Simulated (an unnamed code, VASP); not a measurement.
# CdCl2 in two plane-wave programs

Wanted: the spread between two codes on one cell, functional and k mesh. The cell is taken from a series of VASP runs on this material, whose earlier steps may have relaxed, scaled or displaced it; both programs get it as it stands. Other levels of theory on this material are compared in a session of their own.

Main program and level: unnamed code; plane waves, with VASP 6.6.1 beside it; single point at PBEsol.

### 1. The starting structure

Symmetry: R-3m, No. 166, trigonal system. The conventional cell has a = 3.850 Å, b = 3.850 Å, c = 17.460 Å, α = 90.00°, β = 90.00°, γ = 120.00°. Nearest to Cd lie 6 Cl at 2.63 Å. Nearest to Cl lie 3 Cd at 2.63 Å. Farther neighbours and most contacts between anions are not listed.

### 2. The unnamed code: single point, PBEsol

The unnamed code runs on its default PAW (the set named soft_2) files.

A single point gives forces, pressure and levels at one fixed geometry, so differences don't come from the geometry; what else differs is listed under the comparison.

input.yaml reads:

```yaml
crystal:
  lattice:
    - [1.925000042, 1.111399293, 5.82]
    - [-1.925000042, 1.111399293, 5.82]
    - [0.0, -2.222798585, 5.82]
  atoms:
    - { symbol: Cd, position: [0.0, 0.0, 0.0] }
    - { symbol: Cl, position: [0.2525217022, 0.2525217022, 0.2525217022] }
    - { symbol: Cl, position: [0.7474782978, 0.7474782978, 0.7474782978] }
hamiltonian:
  xc: pbesol
  pseudopotentials: { kind: paw }
kpoints:
  mp_grid: { grid: [8, 8, 8] }
scf:
  occupations: { method: gaussian, width: 0.02 }
  n_extra_bands: 4
output:
  forces: true
  stress: true
  eigenvalues: true
```

Launch:

```bash
$ dft run input.yaml --threads 2 --pin off --max-ram 4608MiB --backend cpu --events-out ev --progress --plain --runs-dir out
```

Numbers of over 12 decimals in the logs are rounded to 6 here.

What it wrote:

```text
basis.fft_grid_basis auto: the FFT boxes are laid along the combinations [[1, 0, -1], [0, 1, -1], [0, 0, 1]] of the cell's own vectors, 3.850, 3.850 and 6.230 Å long. The dense box has 27×27×45 points. Along the cell's own vectors, as sized, it would have 45×45×45, 2.78 times as many. Of the 12 symmetry operations that the crystal satisfies within crystal.symmetry.tolerance (time reversal apart; of a slab, those that [...]
scf.n_extra_bands = 4 over 17 filled bands (N_el = 34.0): the run solves 21 bands
Engine: dft, aarch64-unknown-linux-gnu
Pseudopotentials: kind: paw
Pseudopotential: Cd, paw, valence charge 20, recommended cutoff 420 eV (normal), Cd.paw
Pseudopotential: Cl, paw, valence charge 7, recommended cutoff 420 eV (normal), Cl.paw
Functional definition: PBEsol
  exchange = pbesol_x
  correlation = pbesol_c
Crystal: 3 atoms, lattice volume = 74.709 Å³
Basis set: ecut = 420 eV, 1465 PW (Γ), FFT grids on a1−a3, a2−a3, a3, exchange–correlation on 54×54×90 points (8 copies of the dense FFT grid, shifted against one another)
Bands: 21, of which v1, the nominal top of the filled ones, is band 17 counted from 1 (16 counted from 0)
Symmetry: 12 space group operations
Space group: R-3m (ITA 166), of the structure as read, at distance tolerance 4.2e-5 Å
k-points: 65 of 512
Non-local potential: Cd, projectors of the file, l = 0: 3, l = 1: 2, l = 2: 2, l = 3: 1
Non-local potential: Cl, projectors of the file, l = 0: 2, l = 1: 2, l = 2: 2
PAW form: soft (Blöchl's): semilocal exchange-correlation on the pseudo side does not see the compensation charge
PAW frozen core: Cd, regenerated for the run's functional, and the local potential with it (the file was generated under x = pbe(κ = 0.804, μ = 0.219515), c = pbe(β = 0.066725))
PAW frozen core: Cl, regenerated for the run's functional, and the local potential with it (the file was generated under x = pbe(κ = 0.804, μ = 0.219515), c = pbe(β = 0.066725))
PAW one-centre angular grid: Cd, 590 points (default); XC on 64 Gauss nodes
PAW one-centre angular grid: Cl, 110 points (default); XC on 64 Gauss nodes
Initial density: superposition of atomic densities (neutral atoms: chi_scale 0, normalization atom), corrected by the library's trained network
Initial wavefunctions: pseudopotential atomic-orbital guess
Functional: x = pbesol(κ = 0.804, μ = 0.123457), c = pbesol(β = 0.046)
SCF iter   1: F=—  HF=-10308.941610 eV  |F-HF|=—  |Δ(HF+E_count)|=         —  Δρ=5.13e-3  dr2=2.45e-2  ethr=1.77e-3  ⟨swp⟩=6.2  Hψ=6325  notcnv=0
preconditioner: auto → Resta (q_TF=auto, 2.393 Å⁻¹)  ε∞=4.0  [insulator: Δε(μ)=3.334 eV  Ē_g=12.609 eV  σ=0.020 eV  W_gap=1.00  n_scr=22 (ndim 8)  ℏωp=21.9 eV  f_vac=0.137  D(μ)=0.00/eV (n_scr^D=0)  ε∞_Penn≈4.0]
SCF iter   2: F=—  HF=-10308.935122 eV  |F-HF|=—  |Δ(HF+E_count)|=   6.49e-3  Δρ=1.94e-3  dr2=3.70e-3  ethr=7.20e-5  ⟨swp⟩=2.9  Hψ=2924  notcnv=0
SCF iter   3: F=—  HF=-10308.934236 eV  |F-HF|=—  |Δ(HF+E_count)|=   8.86e-4  Δρ=4.76e-4  dr2=1.19e-4  ethr=1.09e-5  ⟨swp⟩=2.0  Hψ=2019  notcnv=0
SCF iter   4: F=—  HF=-10308.934274 eV  |F-HF|=—  |Δ(HF+E_count)|=   3.73e-5  Δρ=1.73e-4  dr2=2.11e-5  ethr=3.51e-7  ⟨swp⟩=2.6  Hψ=2315  notcnv=0
SCF iter   5: F=—  HF=-10308.934276 eV  |F-HF|=—  |Δ(HF+E_count)|=   1.92e-6  Δρ=3.79e-5  dr2=1.20e-6  ethr=6.19e-8  ⟨swp⟩=2.0  Hψ=2068  notcnv=0
SCF iter   6: F=—  HF=-10308.934278 eV  |F-HF|=—  |Δ(HF+E_count)|=   2.07e-6  Δρ=9.55e-6  dr2=1.18e-7  ethr=3.53e-9  ⟨swp⟩=2.0  Hψ=2210  notcnv=0
SCF iter   7: F=-10308.934278 eV  HF=-10308.934278 eV  |F-HF|=4.07e-9  |Δ(HF+E_count)|=   5.49e-8  Δρ=2.43e-6  dr2=6.68e-9  ethr=2.94e-10  ⟨swp⟩=4.6  Hψ=4869  notcnv=0
SCF 1 converged in 7 iterations: F = -10308.934278 eV  dr2 = 6.68e-9
  greatest PAW one-centre occupation: 1.000 electrons in one spin orbital (limit 2), on the Cd atom at site 0 (counted from 0), in its partial waves of l = 0
SCF converged after 7 iterations
Free energy (F): -10308.934278 eV
Harris-Foulkes:  -10308.934278 eV  (|F-HF|=4.07e-9)
Internal energy: -10308.934278 eV  (E = F + TS)
E sigma→0 (E₀):  -10308.934278 eV
Fermi energy:    5.537888 eV
--- Per-component energies (eV) ---
  E_band       = -569.551217
  E_kinetic    = 825.556603
  E_local      = -5040.626052  (includes V_loc(G=0)·N_el)
  E_nonlocal   = 96.561846
  E_hartree    = 2273.919819
  E_xc         = -385.978291
  E_vxc        = -461.890181  (∫ρ·V_xc dr)
  E_paw        = -5299.182450  (= ΣΔE_a)
  E_vpaw       = -536.997878  (= ΣTr[D̂ρ^β])
  E_aug_tail   = 0.000200  (compensation charges beyond the density's cutoff)
  E_ewald      = -2779.684777
  E_core_change = 0.498824  (= ΣΔE_core)
  E_smearing   = -0.000000  (= −TS)
  E_closure    = -0.000000  (closes the sum)
  Σ components = -10308.934278   (vs F -10308.934278, Δ=0.00e0)
--- Forces (eV/Å), atoms counted from 1 ---
  atom   1  Cd     0.00000000     0.00000000     0.00000000
  atom   2  Cl     0.00000000     0.00000000     0.04797758
  atom   3  Cl    -0.00000000    -0.00000000    -0.04797758
  max |Σ_I F_I| component: 2.10e-30 eV/Å
--- Stress (GPa, compression-positive) ---
       -0.417851       0.000000       0.000000
        0.000000      -0.417851       0.000000
        0.000000       0.000000       0.275984
  P = ⅓ Tr σ = -0.1866 GPa (-1.866 kbar)
--- Band table (eV; the first three rows and the last of 65) ---
  k-point 0: bands = [... 13 lower, 3.1341, 3.6213, 3.6243, 3.6243, 7.2351, 9.7847, 12.6734, 12.6734]
  k-point 1: bands = [... 13 lower, 3.0164, 3.2387, 3.5950, 3.6529, 7.7730, 10.2982, 12.0110, 12.9348]
  k-point 2: bands = [... 13 lower, 2.5467, 2.7151, 3.5512, 3.5533, 8.6158, 10.9256, 11.9766, 13.4653]
  k-point 64: bands = [... 13 lower, 3.0163, 3.0163, 3.7318, 3.7318, 8.3389, 9.8636, 12.9652, 12.9652]
```

The job ended after 4.4 s (2 threads of Arm Neoverse N1, shared host; peak memory 0.38 GiB).

The run ends at a pressure of -0.19 GPa, with forces up to 0.048 eV/Å.

### 3. VASP: single point, PBEsol

The same cell, functional, mesh and smearing now go to VASP, with its own data sets and cutoff.

Lines of VASP's logs that name or quote its potential files are left out.

INCAR reads:

```
SYSTEM = CdCl2
PREC = Accurate
ENCUT = 400
EDIFF = 1E-08
NELM = 100
ISMEAR = 0
SIGMA = 0.02
LREAL = .FALSE.
ALGO = Normal
GGA = PS
NBANDS = 19
LORBIT = 11
LWAVE = .FALSE.
LCHARG = .FALSE.
KPAR = 4
```

POSCAR reads:

```
CdCl2
1.0
    1.9250000420      1.1113992930      5.8200000000
   -1.9250000420      1.1113992930      5.8200000000
    0.0000000000     -2.2227985850      5.8200000000
Cd Cl
1 2
Direct
    0.0000000000      0.0000000000      0.0000000000
    0.2525217022      0.2525217022      0.2525217022
    0.7474782978      0.7474782978      0.7474782978
```

KPOINTS reads:

```
Automatic mesh
0
Gamma
8 8 8
0 0 0
```

KPOINTS_OPT reads:

```
points round the band edges
26
Reciprocal
  0.5000000000   0.5000000000   0.0000000000 1
  0.0000000000   0.0000000000   0.0000000000 1
  0.4975490138   0.5024509862  -0.0000000000 1
  0.5024509862   0.4975490138   0.0000000000 1
  0.4985849225   0.4985849225   0.0028301551 1
  0.5014150775   0.5014150775  -0.0028301551 1
  0.4925897458   0.4925897458  -0.0074102542 1
  0.5074102542   0.5074102542   0.0074102542 1
  0.4908088018   0.5091911982  -0.0000000000 1
  0.5091911982   0.4908088018   0.0000000000 1
  0.4946934593   0.4946934593   0.0106130815 1
  0.5053065407   0.5053065407  -0.0106130815 1
  0.4722115469   0.4722115469  -0.0277884531 1
  0.5277884531   0.5277884531   0.0277884531 1
 -0.0024509862   0.0024509862  -0.0000000000 1
  0.0024509862  -0.0024509862   0.0000000000 1
 -0.0014150775  -0.0014150775   0.0028301551 1
  0.0014150775   0.0014150775  -0.0028301551 1
 -0.0074102542  -0.0074102542  -0.0074102542 1
  0.0074102542   0.0074102542   0.0074102542 1
 -0.0091911982   0.0091911982  -0.0000000000 1
  0.0091911982  -0.0091911982   0.0000000000 1
 -0.0053065407  -0.0053065407   0.0106130815 1
  0.0053065407   0.0053065407  -0.0106130815 1
 -0.0277884531  -0.0277884531  -0.0277884531 1
  0.0277884531   0.0277884531   0.0277884531 1
```

The projector-augmented-wave data sets are Cd and Cl (PBE family, release 64).

Launch:

```bash
$ mpirun -np 4 vasp_std
```

What it wrote:

```text
[banner, memory and clock lines left out]
running    4 mpi-ranks, on    1 nodes
 distrk:  each k-point on    1 cores,    4 groups
 distr:  one band on    1 cores,    1 groups

 POSCAR found type information on POSCAR CdCl
 POSCAR found :  2 types and       3 ions
|                                                                             |
|               ----> ADVICE to this user running VASP <----                  |
|                                                                             |
|     You enforced a specific xc type in the INCAR file but a different       |
|     [... a line on the potential file left out ...]
|     I HOPE YOU KNOW WHAT YOU ARE DOING!                                     |
|                                                                             |

 LDA part: xc-table for (Slater+PW92), standard interpolation
 POSCAR, INCAR and KPOINTS ok, starting setup
 FFT: planning ... GRIDC
 FFT: planning ... GRID_SOFT
 FFT: planning ... GRID
 WAVECAR not read
 entering main loop
       N       E                     dE             d eps       ncg     rms          rms(c)
DAV:   1     0.158423596533E+03    0.15842E+03   -0.11217E+04  2510   0.100E+03
DAV:   2     0.452006692574E+00   -0.15797E+03   -0.15315E+03  3024   0.266E+02
DAV:   3    -0.887514466888E+01   -0.93272E+01   -0.92978E+01  2863   0.675E+01
DAV:   4    -0.897357958990E+01   -0.98435E-01   -0.98403E-01  3159   0.728E+00
DAV:   5    -0.897495088289E+01   -0.13713E-02   -0.13712E-02  3080   0.815E-01    0.831E+00
DAV:   6    -0.845557926219E+01    0.51937E+00   -0.91501E-01  2737   0.139E+01    0.675E+00
DAV:   7    -0.841953845720E+01    0.36041E-01   -0.31843E-01  2832   0.432E+00    0.318E+00
DAV:   8    -0.841692169381E+01    0.26168E-02   -0.67718E-02  2811   0.313E+00    0.576E-01
DAV:   9    -0.841560863773E+01    0.13131E-02   -0.91903E-03  2795   0.137E+00    0.215E-01
DAV:  10    -0.841566402044E+01   -0.55383E-04   -0.79919E-04  2963   0.221E-01    0.410E-02
DAV:  11    -0.841566210263E+01    0.19178E-05   -0.10314E-04  2778   0.116E-01    0.220E-02
DAV:  12    -0.841567384001E+01   -0.11737E-04   -0.21518E-05  2639   0.399E-02    0.584E-03
DAV:  13    -0.841567411945E+01   -0.27944E-06   -0.24466E-06  3115   0.194E-02    0.461E-03
DAV:  14    -0.841567452832E+01   -0.40887E-06   -0.56288E-07  2574   0.556E-03    0.225E-03
DAV:  15    -0.841567450796E+01    0.20355E-07   -0.35764E-08  2493   0.207E-03    0.716E-04
DAV:  16    -0.841567449504E+01    0.12924E-07   -0.12884E-08  2055   0.717E-04    0.333E-04
DAV:  17    -0.841567449767E+01   -0.26257E-08   -0.19060E-09  2044   0.313E-04
   1 F= -.84156745E+01 E0= -.84156745E+01  d E =-.230527E-21
 Start KPOINTS_OPT (optional k-point list driver)
k-point batch [1-26\26]
       N       E                     dE             ncg
DAV:   1     0.263879616360E+04   -0.94969E+04     1004
DAV:   2    -0.151290526996E+04   -0.41517E+04     1220
DAV:   3    -0.175968146392E+04   -0.24678E+03     1126
DAV:   4    -0.176221311827E+04   -0.25317E+01     1150
DAV:   5    -0.176225314539E+04   -0.40027E-01     1210
DAV:   6    -0.176225393515E+04   -0.78976E-03     1199
DAV:   7    -0.176225395395E+04   -0.18801E-04     1250
DAV:   8    -0.176225395444E+04   -0.48146E-06     1226
DAV:   9    -0.176225395445E+04   -0.12095E-07      887
DAV:  10    -0.176225395445E+04   -0.26193E-09      664
```

From OUTCAR (step 3):

```text
ion  position               nearest neighbor table
   1  0.000  0.000  0.000-   3 2.63   3 2.63   2 2.63   2 2.63   3 2.63   2 2.63
   2  0.253  0.253  0.253-   1 2.63   1 2.63   1 2.63
   3  0.747  0.747  0.747-   1 2.63   1 2.63   1 2.63

  LATTYP: Found a trigonal (rhomboedric) cell.
 ALAT       =     6.2300267696
 COS(alpha) =     0.8090535200

 Subroutine GETGRP returns: Found 12 space group operations
 (whereof 12 operations were pure point group operations)

The static configuration has the point symmetry D_3d.

 Found     65 irreducible k-points:

   k-points           NKPTS =     65   k-points in BZ     NKDIM =     65   number of bands    NBANDS=     19

   dimension x,y,z NGX =    42 NGY =   42 NGZ =   42
   dimension x,y,z NGXF=    84 NGYF=   84 NGZF=   84

   ENCUT  =  400.0 eV  29.40 Ry    5.42 a.u.  10.16 10.16 10.16*2*pi/ulx,y,z

   NELECT =      26.0000    total number of electrons

 k-points in reciprocal lattice and weights: Automatic mesh
   0.00000000  0.00000000  0.00000000       0.002
   0.12500000 -0.00000000  0.00000000       0.012
   0.25000000 -0.00000000  0.00000000       0.012
   0.37500000  0.00000000 -0.00000000       0.012
   0.50000000 -0.00000000  0.00000000       0.006
   0.12500000  0.12500000  0.00000000       0.012
   0.25000000  0.12500000 -0.00000000       0.023
   0.37500000  0.12500000  0.00000000       0.023
   0.50000000  0.12500000 -0.00000000       0.023
[...]
-0.37500000  0.50000000  0.37500000       0.012
   0.50000000  0.50000000  0.50000000       0.002

 average (electrostatic) potential at core
       1 -39.5843       2 -94.1248       3 -94.1248

 E-fermi :  -0.2233

 k-point     1 :       0.0000    0.0000    0.0000
  band No.  band energies     occupation
    ...
      9      -1.0463      2.00000
     10      -1.0463      2.00000
     11      -0.5665      2.00000
     12      -0.5665      2.00000
     13      -0.5597      2.00000
     14       3.0391      0.00000
     15       5.6165      0.00000
     16       8.5527      0.00000
     17       8.5527      0.00000
     18      10.5471      0.00000
    ...

 k-point     2 :       0.1250   -0.0000    0.0000
  band No.  band energies     occupation
    ...
      9      -1.5091      2.00000
     10      -1.1666      2.00000
     11      -0.9504      2.00000
     12      -0.5943      2.00000
     13      -0.5304      2.00000
     14       3.5780      0.00000
     15       6.1327      0.00000
     16       7.8626      0.00000
     17       8.8128      0.00000
     18      10.6736      0.00000
    ...

 k-point     3 :       0.2500   -0.0000    0.0000
  band No.  band energies     occupation
    ...
      9      -2.2386      2.00000
     10      -1.6425      2.00000
     11      -1.4712      2.00000
     12      -0.6376      2.00000
     13      -0.6328      2.00000
     14       4.4228      0.00000
     15       6.7633      0.00000
     16       7.8146      0.00000
     17       9.3407      0.00000
     18       9.9064      0.00000
    ...

  Total       -0.1802861     -0.1802861      0.1137503      0.0000000      0.0000000      0.0000000
  in kB       -3.8663193     -3.8663193      2.4394277      0.0000000      0.0000000      0.0000000
  external PRESSURE =      -1.7644036 kB  Pullay stress =       0.0000000 kB

  energy-cutoff  :      400.00
  volume of cell :       74.71
      direct lattice vectors                 reciprocal lattice vectors
     1.925000042  1.111399293  5.820000000     0.259740254  0.149961106  0.057273769
    -1.925000042  1.111399293  5.820000000    -0.259740254  0.149961106  0.057273769
     0.000000000 -2.222798585  5.820000000     0.000000000 -0.299922211  0.057273769

 POSITION                                       TOTAL-FORCE (eV/Angst)
 -----------------------------------------------------------------------------------
      0.00000      0.00000      0.00000         0.000000      0.000000      0.000000
      0.00000      0.00000      4.40903        -0.000000      0.000000      0.000520
      0.00000      0.00000     13.05097        -0.000000     -0.000000     -0.000520
 -----------------------------------------------------------------------------------
    total drift:                               -0.000000     -0.000000      0.000000

  FREE ENERGIE OF THE ION-ELECTRON SYSTEM (eV)
  ---------------------------------------------------
  free  energy   TOTEN  =        -8.4156744977 eV

  energy  without entropy=       -8.4156744977  energy(sigma->0) =       -8.41567450

 total charge
# of ion       s       p       d       tot
------------------------------------------
    1        0.337   0.250   9.613  10.200
    2        1.594   3.478   0.000   5.072
    3        1.594   3.478   0.000   5.072
--------------------------------------------------
tot          3.525   7.206   9.613  20.344

[... 3 further parts left out ...]
```

The run ends at a pressure of -0.18 GPa, with forces up to 5.2e-4 eV/Å.

### 4. Comparison

Known differences besides the potentials themselves: the data sets hold 34 valence electrons in the unnamed code (default PAW (the set named soft_2) files) and 26 in VASP; the cutoff is 420 eV in the unnamed code and 400 eV in VASP; the unnamed code makes its cores anew for this functional, VASP keeps those of its PBE data sets; VASP leaves aspherical gradient terms in its spheres out (LASPH is not set), the unnamed code keeps them. Total energies have different zeros and are not compared.

Compared:

```
              quantity  unnamed  VASP  difference
        pressure (GPa)   -0.19  -0.18       -0.01
gap on the k mesh (eV)   3.395  3.389      +0.005
```

At this near-relaxed geometry the largest component of a force difference is 47 meV/Å. A gap on the mesh is an upper bound, since the band edges may lie between its points. The unnamed code's pressure holds a Pulay correction of 0.02 GPa; VASP's holds none.

### 5. Further runs

Further runs change the set-up of one program: the unnamed code's method, potentials or start, or VASP's data sets, cutoff or form of LDA. The table gives the unnamed code less VASP for each quantity, since a change that brings one quantity closer may part another.

```
                                        run  r.m.s. force difference (meV/Å)  pressure (GPa)  gap on the k mesh (eV)
                                   as above                               22          -0.010                  0.0054
                       cores kept as stored                               22          0.0013                  0.0069
         unnamed's all-electron LAPW method                               22          0.0022                  0.0087
   unnamed's larger PAW set (cutoff 900 eV)                               22          0.0024                  0.0066
norm-conserving potentials (cutoff 1388 eV)                               20           0.018                  0.0062
```

Wall times of the further runs, in the table's order: the unnamed code 4.1 s, the unnamed code 32 s, the unnamed code 18 s and the unnamed code 24 s, on 2 threads of Arm Neoverse N1, shared host.

### 6. What came out

| Property | Result |
| --- | --- |
| r.m.s. force difference (single point, PBEsol) | 22 meV/Å |

What this shows: The r.m.s. force difference is 22 meV/Å (single point, PBEsol), beyond the 12 meV/Å picked in this series as the mark of a large difference. Single point, PBEsol, cores kept as stored: the difference in pressure goes from -0.010 to 0.0013 GPa; the difference in gap on the k mesh goes from 0.0054 to 0.0069 eV. Single point, PBEsol, the unnamed code's all-electron LAPW method: the difference in pressure goes from -0.010 to 0.0022 GPa; the difference in gap on the k mesh goes from 0.0054 to 0.0087 eV. Single point, PBEsol, the unnamed code's larger PAW set (cutoff 900 eV): the difference in pressure goes from -0.010 to 0.0024 GPa. 14 further runs of this series are not shown here. How closely two codes agree says nothing of how well the functional describes the real material.

[Lines on the potential files, build, host, timing and source positions are cut from VASP's logs without a mark.]

[Logs are printed without paths, hosts, clocks, repeated set-up lines and the standing remarks that a program may print on its own settings, such as how far it seeks lower states.]

[Hosts, paths, dates, database ids (printed as entryN), source tags and the programs' standing remarks are cut or masked in the printed files.]
